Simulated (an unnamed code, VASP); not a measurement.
# In2O3 in two plane-wave programs, part 2 of 2

Aim: how closely do two programs agree when they are given the same cell, functional and k mesh? The cell is taken from a series of runs on this material, whose earlier steps may have relaxed, scaled, displaced or heated it; both programs get it as it stands.

VASP 6.6.1 and the unnamed code.

So far: The structure; VASP: dielectric response, LDA.

## Step 3: unnamed code: dielectric response, LDA

Level of this step: the unnamed code beside VASP: Kohn-Sham DFT, plane waves, LDA (unnamed code).

The unnamed code runs on its default PAW (the set named soft_2) files.

The same cell, functional (in two slightly different forms) and mesh now go to the unnamed code, which takes its cutoff from its data sets.

Input file input.yaml:

```yaml
crystal:
  lattice:
    - [2.7435, 1.5839604635, 4.8366666667]
    - [-2.7435, 1.5839604635, 4.8366666667]
    - [0.0, -3.167920927, 4.8366666667]
  atoms:
    - { symbol: In, position: [0.35731, 0.35731, 0.35731] }
    - { symbol: In, position: [0.14269, 0.14269, 0.14269] }
    - { symbol: In, position: [0.64269, 0.64269, 0.64269] }
    - { symbol: In, position: [0.85731, 0.85731, 0.85731] }
    - { symbol: O, position: [0.548, 0.952, 0.25] }
    - { symbol: O, position: [0.25, 0.548, 0.952] }
    - { symbol: O, position: [0.952, 0.25, 0.548] }
    - { symbol: O, position: [0.452, 0.048, 0.75] }
    - { symbol: O, position: [0.75, 0.452, 0.048] }
    - { symbol: O, position: [0.048, 0.75, 0.452] }
kpoints:
  mp_grid: { grid: [6, 6, 6] }
hamiltonian:
  xc: lda
scf:
  occupations: { method: fixed }
dielectric: {}
```

On the command line:

```console
dft run input.yaml --threads 3 --pin off --max-ram 64512MiB --backend cuda --devices 1 --max-vram 24GiB --events-out ev --progress --plain --runs-dir out
```

Numbers of over 12 decimals in the logs are rounded to 6 here.

Output:

```text
GPUs: using 1 of 1 available (devices: 1).
Engine: dft, x86_64-unknown-linux-gnu
Pseudopotentials: kind: paw
Pseudopotential: In, paw, valence charge 13, recommended cutoff 420 eV (normal), In.paw
Pseudopotential: O, paw, valence charge 6, recommended cutoff 420 eV (normal), O.paw
Functional definition: SPW92
  exchange = slater_x
  correlation = pw_c
device memory: the entry about to start is reckoned to put 6.3 GiB on a device that reports 63.4 GiB free (of which the cap on the GPU budget leaves the run 24.0 GiB)
GPU FFT provider: cuFFT
GPU libraries: cuBLAS 13.8.2, cuFFT 12.4.0, cuSOLVER 12.3.4
Crystal: 10 atoms, lattice volume = 126.109 Å³
Basis set: ecut = 420 eV, 2453 PW (Γ), exchange–correlation on 80×80×80 points (8 copies of the dense FFT grid, shifted against one another)
Bands: 54, of which v1, the nominal top of the filled ones, is band 44 counted from 1 (43 counted from 0)
Symmetry: 12 space group operations
k-points: 68 of 216 (irreducible under 2 space group operations, time reversal used)
Non-local potential: In, projectors of the file, l = 0: 2, l = 1: 2, l = 2: 2, l = 3: 2
Non-local potential: O, projectors of the file, l = 0: 2, l = 1: 2, l = 2: 1
PAW form: soft (Blöchl's): semilocal exchange-correlation on the pseudo side does not see the compensation charge
PAW frozen core: In, regenerated for the run's functional, and the local potential with it (the file was generated under x = pbe(κ = 0.804, μ = 0.219515), c = pbe(β = 0.066725))
PAW frozen core: O, regenerated for the run's functional, and the local potential with it (the file was generated under x = pbe(κ = 0.804, μ = 0.219515), c = pbe(β = 0.066725))
PAW one-centre angular grid: In, 590 points (default); XC on 64 Gauss nodes
PAW one-centre angular grid: O, 110 points (default); XC on 64 Gauss nodes
Initial density: superposition of atomic densities (neutral atoms: chi_scale 0, normalization atom), corrected by the library's trained network
Initial wavefunctions: pseudopotential atomic-orbital guess
GPU buffer pool allocated for 64000 grid points (all kernels)
GPU transforms: local potential and band sums: pruned to the plane-wave sphere, on 40×40×40
Functional: x = slater, c = lda
SCF iter   1: F=—  HF=-25161.461383 eV  |F-HF|=—  |Δ(HF+E_count)|=         —  Δρ=1.99e-2  dr2=4.23e-1  ethr=1.77e-3  ⟨swp⟩=4.7  Hψ=13271  notcnv=0  defer=533
preconditioner: auto → Resta (q_TF=auto, 2.569 Å⁻¹)  ε∞=4.7  [insulator: Δε(μ)=0.990 eV  Ē_g=16.049 eV  n_scr=32 (ndim 8)  ℏωp=31.0 eV  f_vac=0.019  ε∞_Penn≈4.7]
SCF iter   2: F=—  HF=-25161.344337 eV  |F-HF|=—  |Δ(HF+E_count)|=   1.17e-1  Δρ=5.37e-3  dr2=1.58e-2  ethr=4.81e-4  ⟨swp⟩=2.2  Hψ=5607  notcnv=0  defer=537
SCF iter   3: F=—  HF=-25161.339067 eV  |F-HF|=—  |Δ(HF+E_count)|=   5.27e-3  Δρ=2.14e-3  dr2=3.65e-3  ethr=1.79e-5  ⟨swp⟩=2.0  Hψ=5972  notcnv=0  defer=544
SCF iter   4: F=—  HF=-25161.337961 eV  |F-HF|=—  |Δ(HF+E_count)|=   1.11e-3  Δρ=4.62e-4  dr2=1.83e-4  ethr=4.15e-6  ⟨swp⟩=3.0  Hψ=6114  notcnv=0  defer=544
SCF iter   5: F=—  HF=-25161.337666 eV  |F-HF|=—  |Δ(HF+E_count)|=   2.95e-4  Δρ=7.69e-5  dr2=7.16e-6  ethr=2.08e-7  ⟨swp⟩=1.0  Hψ=3265  notcnv=0  defer=410
SCF iter   6: F=—  HF=-25161.337889 eV  |F-HF|=—  |Δ(HF+E_count)|=   2.22e-4  Δρ=1.37e-5  dr2=3.03e-7  ethr=8.14e-9  ⟨swp⟩=2.6  Hψ=5588  notcnv=0  defer=408
SCF iter   7: F=—  HF=-25161.337889 eV  |F-HF|=—  |Δ(HF+E_count)|=   9.70e-9  Δρ=2.29e-6  dr2=7.19e-9  ethr=3.44e-10  ⟨swp⟩=2.0  Hψ=5496  notcnv=0  defer=408
SCF iter   8: F=—  HF=-25161.337889 eV  |F-HF|=—  |Δ(HF+E_count)|=  4.00e-11  Δρ=4.75e-7  dr2=2.80e-10  ethr=8.17e-12  ⟨swp⟩=2.9  Hψ=6087  notcnv=0  defer=408
SCF iter   9: F=-25161.337889 eV  HF=-25161.337889 eV  |F-HF|=0.00e0  |Δ(HF+E_count)|=  8.00e-11  Δρ=1.00e-7  dr2=8.87e-12  ethr=1.00e-12  ⟨swp⟩=9.3  Hψ=13506  notcnv=0
SCF 1 converged in 9 iterations: F = -25161.337889 eV  dr2 = 8.87e-12
  greatest PAW one-centre occupation: 0.991 electrons in one spin orbital (limit 2), on the In atom at site 2 (counted from 0), in its partial waves of l = 2
the response reads at least the filled bands of the reference SCF and the lowest empty band at each k-point, and that SCF's band table does not vouch for those bands. The notice of the band table in this run's record says why
device memory: the entry about to start is reckoned to put 0.9 GiB on a device that reports 63.1 GiB free (of which the cap on the GPU budget leaves the run 23.9 GiB)
NSCF: frozen V_eff on 1 k-points
device memory: the entry about to start is reckoned to put 0.9 GiB on a device that reports 63.1 GiB free (of which the cap on the GPU budget leaves the run 23.9 GiB)
NSCF: frozen V_eff on 1 k-points
device memory: the entry about to start is reckoned to put 0.9 GiB on a device that reports 63.1 GiB free (of which the cap on the GPU budget leaves the run 23.9 GiB)
NSCF: frozen V_eff on 1 k-points
device memory: the entry about to start is reckoned to put 0.9 GiB on a device that reports 63.1 GiB free (of which the cap on the GPU budget leaves the run 23.9 GiB)
NSCF: frozen V_eff on 1 k-points
device memory: the entry about to start is reckoned to put 0.9 GiB on a device that reports 63.1 GiB free (of which the cap on the GPU budget leaves the run 23.9 GiB)
NSCF: frozen V_eff on 1 k-points
[...]
DFPT response loops at Γ: preconditioner auto → Resta (q_TF=auto, 2.569 Å⁻¹)  ε∞=7.1 (no band partly filled); β = 1.00, the filter's whole step (`scf.mixing.beta` (0.50) is not read by the response loops at its default; to damp them type it under 1.00, their step now; it binds the ground state too); Broyden in place of MSR1
── the response to a field inside a basis, on 8×8×8 k-points: an SCF that follows is theirs, and a resumed run solves both again ──
device memory: the entry about to start is reckoned to put 0.6 GiB on a device that reports 71.5 GiB free (of which the cap on the GPU budget leaves the run 23.8 GiB)
GPU FFT provider: cuFFT
GPU libraries: cuBLAS 13.8.2, cuFFT 12.4.0, cuSOLVER 12.3.4
Bands: 45, of which v1, the nominal top of the filled ones, is band 44 counted from 1 (43 counted from 0)
k-points: 60 of 512
Initial density: handed on by an earlier stage of this run
Initial wavefunctions: pseudopotential atomic-orbital guess (no wavefunctions were taken with the density)
GPU buffer pool allocated for 64000 grid points (all kernels)
GPU transforms: band sums: pruned to the plane-wave sphere, on 40×40×40
Eigensolver: Dense (60 Hₖ)
SCF iter   1: F=—  HF=-25160.957342 eV  |F-HF|=—  |Δ(HF+E_count)|=         —  Δρ=6.60e-4  dr2=1.69e-4  ethr=1.00e-1
preconditioner: auto → Resta (q_TF=auto, 2.569 Å⁻¹)  ε∞=7.0  [insulator: Δε(μ)=1.326 eV  Ē_g=12.630 eV  n_scr=32 (ndim 8)  ℏωp=31.0 eV  f_vac=0.016  ε∞_Penn≈7.0]
SCF iter   2: F=—  HF=-25160.957369 eV  |F-HF|=—  |Δ(HF+E_count)|=   2.72e-5  Δρ=3.36e-4  dr2=4.94e-5  ethr=1.92e-7
SCF iter   3: F=—  HF=-25160.957385 eV  |F-HF|=—  |Δ(HF+E_count)|=   1.60e-5  Δρ=1.23e-4  dr2=9.39e-6  ethr=5.62e-8
SCF iter   4: F=—  HF=-25160.957384 eV  |F-HF|=—  |Δ(HF+E_count)|=   8.21e-7  Δρ=1.96e-5  dr2=5.04e-7  ethr=1.07e-8
SCF iter   5: F=-25160.957384 eV  HF=-25160.957384 eV  |F-HF|=1.16e-8  |Δ(HF+E_count)|=   6.14e-8  Δρ=4.13e-6  dr2=3.98e-8  ethr=5.73e-10
SCF 1 converged in 5 iterations: F = -25160.957384 eV  dr2 = 3.98e-8
  greatest PAW one-centre occupation: 0.990 electrons in one spin orbital (limit 2), on the In atom at site 0 (counted from 0), in its partial waves of l = 2
device memory: the entry about to start is reckoned to put 0.1 GiB (of the 0.3 GiB reckoned in all, the device holds 0.2 GiB already) on a device that reports 66.9 GiB free (of which the cap on the GPU budget leaves the run 23.7 GiB)
device memory: the entry about to start is reckoned to put 3.2 GiB on a device that reports 67.0 GiB free (of which the cap on the GPU budget leaves the run 23.7 GiB)
DFPT response loops at Γ: preconditioner auto → Resta (q_TF=auto, 2.569 Å⁻¹)  ε∞=6.7 (no band partly filled); β = 1.00, the filter's whole step (`scf.mixing.beta` (0.50) is not read by the response loops at its default; to damp them type it under 1.00, their step now; it binds the ground state too); Broyden in place of MSR1
SCF converged after 9 iterations
Free energy (F): -25161.337889 eV
Harris-Foulkes:  -25161.337889 eV  (|F-HF|=0.00e0)
Internal energy: -25161.337889 eV  (E = F + TS)
E sigma→0 (E₀):  -25161.337889 eV
Fermi energy:    8.589448 eV
--- Per-component energies (eV) ---
  E_band       = 10.453448
  E_kinetic    = 2029.142854
  E_local      = -5865.962934  (includes V_loc(G=0)·N_el)
  E_nonlocal   = 1796.939991
  E_hartree    = 2238.383109
  E_xc         = -1282.306318
  E_vxc        = -956.611176  (∫ρ·V_xc dr)
  E_paw        = -16968.159686  (= ΣΔE_a)
  E_vpaw       = -1469.836356  (= ΣTr[D̂ρ^β])
  E_aug_tail   = 0.014790  (compensation charges beyond the density's cutoff)
  E_ewald      = -7111.109369
  E_core_change = 1.719675  (= ΣΔE_core)
  E_smearing   = -0.000000  (= −TS)
  E_closure    = -0.000000  (closes the sum)
  Σ components = -25161.337889   (vs F -25161.337889, Δ=0.00e0)
--- Band table (eV; the first three rows and the last of 68) ---
  k-point 0: bands = [... 40 lower, 8.3112, 8.3112, 8.5426, 8.5426, 9.7668, 13.9975, 14.6635, 15.7473, ... 6 higher]
  k-point 1: bands = [... 40 lower, 8.3161, 8.3811, 8.3841, 8.5329, 10.6584, 14.3118, 14.5266, 15.4689, ... 6 higher]
  k-point 2: bands = [... 40 lower, 7.9626, 8.0463, 8.4486, 8.5894, 12.0790, 14.3026, 14.4762, 14.7629, ... 6 higher]
  k-point 67: bands = [... 40 lower, 8.3939, 8.3939, 8.3939, 8.3939, 12.8987, 12.8987, 15.5981, 15.5981, ... 6 higher]
--- Dielectric response (ions clamped): 3 representative field directions + reference, inside a basis on a mesh of 512 k-points (Σ response iterations 15) ---
  ε∞ (high-frequency dielectric tensor):
        5.167204     0.000000     0.000000
       -0.000000     5.167204    -0.000000
        0.000000    -0.000000     4.941290
  Born effective charges Z* (e; rows j = field, columns β = displacement):
    site 0:
         3.38654   -0.03114    0.00000
         0.03114    3.38654   -0.00000
         0.00000    0.00000    3.26927
    site 1:
         3.38654    0.03114    0.00000
        -0.03114    3.38654   -0.00000
         0.00000    0.00000    3.26927
    site 2:
         3.38654   -0.03114    0.00000
         0.03114    3.38654   -0.00000
         0.00000    0.00000    3.26927
    site 3:
         3.38654    0.03114    0.00000
        -0.03114    3.38654   -0.00000
         0.00000   -0.00000    3.26927
    site 4:
        -2.37508   -0.00000   -0.00000
         0.00000   -2.14031    0.41819
        -0.00000    0.56094   -2.17951
    site 5:
        -2.19900    0.10166   -0.36216
         0.10166   -2.31639   -0.20909
        -0.48579   -0.28047   -2.17951
    site 6:
        -2.19900   -0.10166    0.36216
        -0.10166   -2.31639   -0.20909
         0.48579   -0.28047   -2.17951
    site 7:
        -2.37508   -0.00000   -0.00000
         0.00000   -2.14031    0.41819
        -0.00000    0.56094   -2.17951
    site 8:
        -2.19900    0.10166   -0.36216
         0.10166   -2.31639   -0.20909
        -0.48579   -0.28047   -2.17951
    site 9:
        -2.19900   -0.10166    0.36216
        -0.10166   -2.31639   -0.20909
         0.48579   -0.28047   -2.17951
  Z* charge neutrality: 2.593e-2 e pre-enforcement
  solved inside a basis spanned on kpoints, on 8×8×8 k-points, its susceptibility summed on 10×10×10: ε∞ is read to err by 3.4e-2, Z* by 2.5e-2 e (field_mesh: kpoints solves on kpoints); Z* is corrected for what the basis lacks
```

Wall time 61 s (1 × NVIDIA H100 80GB HBM3 (shared by up to 3 runs) with 3 threads of AMD EPYC 7R13 (Zen 3), shared host); peak memory 2.8 GiB.

Reading the cycles: dr2 is the Hartree energy of the density residual (eV), the measure of convergence; HF is the Harris–Foulkes estimate of the energy, which meets the free energy F at convergence.

## Step 4: Differences

Known differences besides the potentials themselves: the two LDA forms differ slightly; fixed occupations in the unnamed code, narrow Gaussian smearing in VASP; VASP's response is taken on the typed mesh, the unnamed code refines its own for the field response alone; the cutoff is 420 eV in the unnamed code and 520 eV in VASP; VASP's log shows a relativistic correction to its local exchange, the unnamed code's none; VASP's log repeats an internal error in its field response. Total energies have different zeros and are not compared.

Both answers:

| quantity | unnamed code | VASP | difference |
| --- | --- | --- | --- |
| ε∞ xx | 5.17 | 5.07 | +1.86 % |
| ε∞ yy | 5.17 | 5.07 | +1.86 % |
| ε∞ zz | 4.94 | 4.87 | +1.38 % |
| Born charge of In1 (mean of the diagonal) (e) | 3.35 | 3.31 | +0.04 |
| Born charge of O5 (mean of the diagonal) (e) | -2.23 | -2.20 | -0.03 |

## Step 5: Summary of results

| Quantity | Value |
| --- | --- |
| difference in ε∞ xx (dielectric response, LDA) | 1.9 % |

**Reading.** The difference in ε∞ xx is 1.9 % (dielectric response, LDA), within the 5 % picked in this series as the mark of a large difference. Such differences can come from data sets, numerical settings and the points named under the comparisons, not from the functional's error against experiment.

[Lines on the potential files, build, host, timing and source positions are cut from VASP's logs without a mark.]

[Logs are printed without paths, hosts, clocks, repeated set-up lines and the standing remarks that a program may print on its own settings, such as how far it seeks lower states.]

[Hosts, paths, dates, database ids (printed as entryN), source tags and the programs' standing remarks are cut or masked in the printed files.]

[VASP runs that did not converge can be left out without a line of their own.]
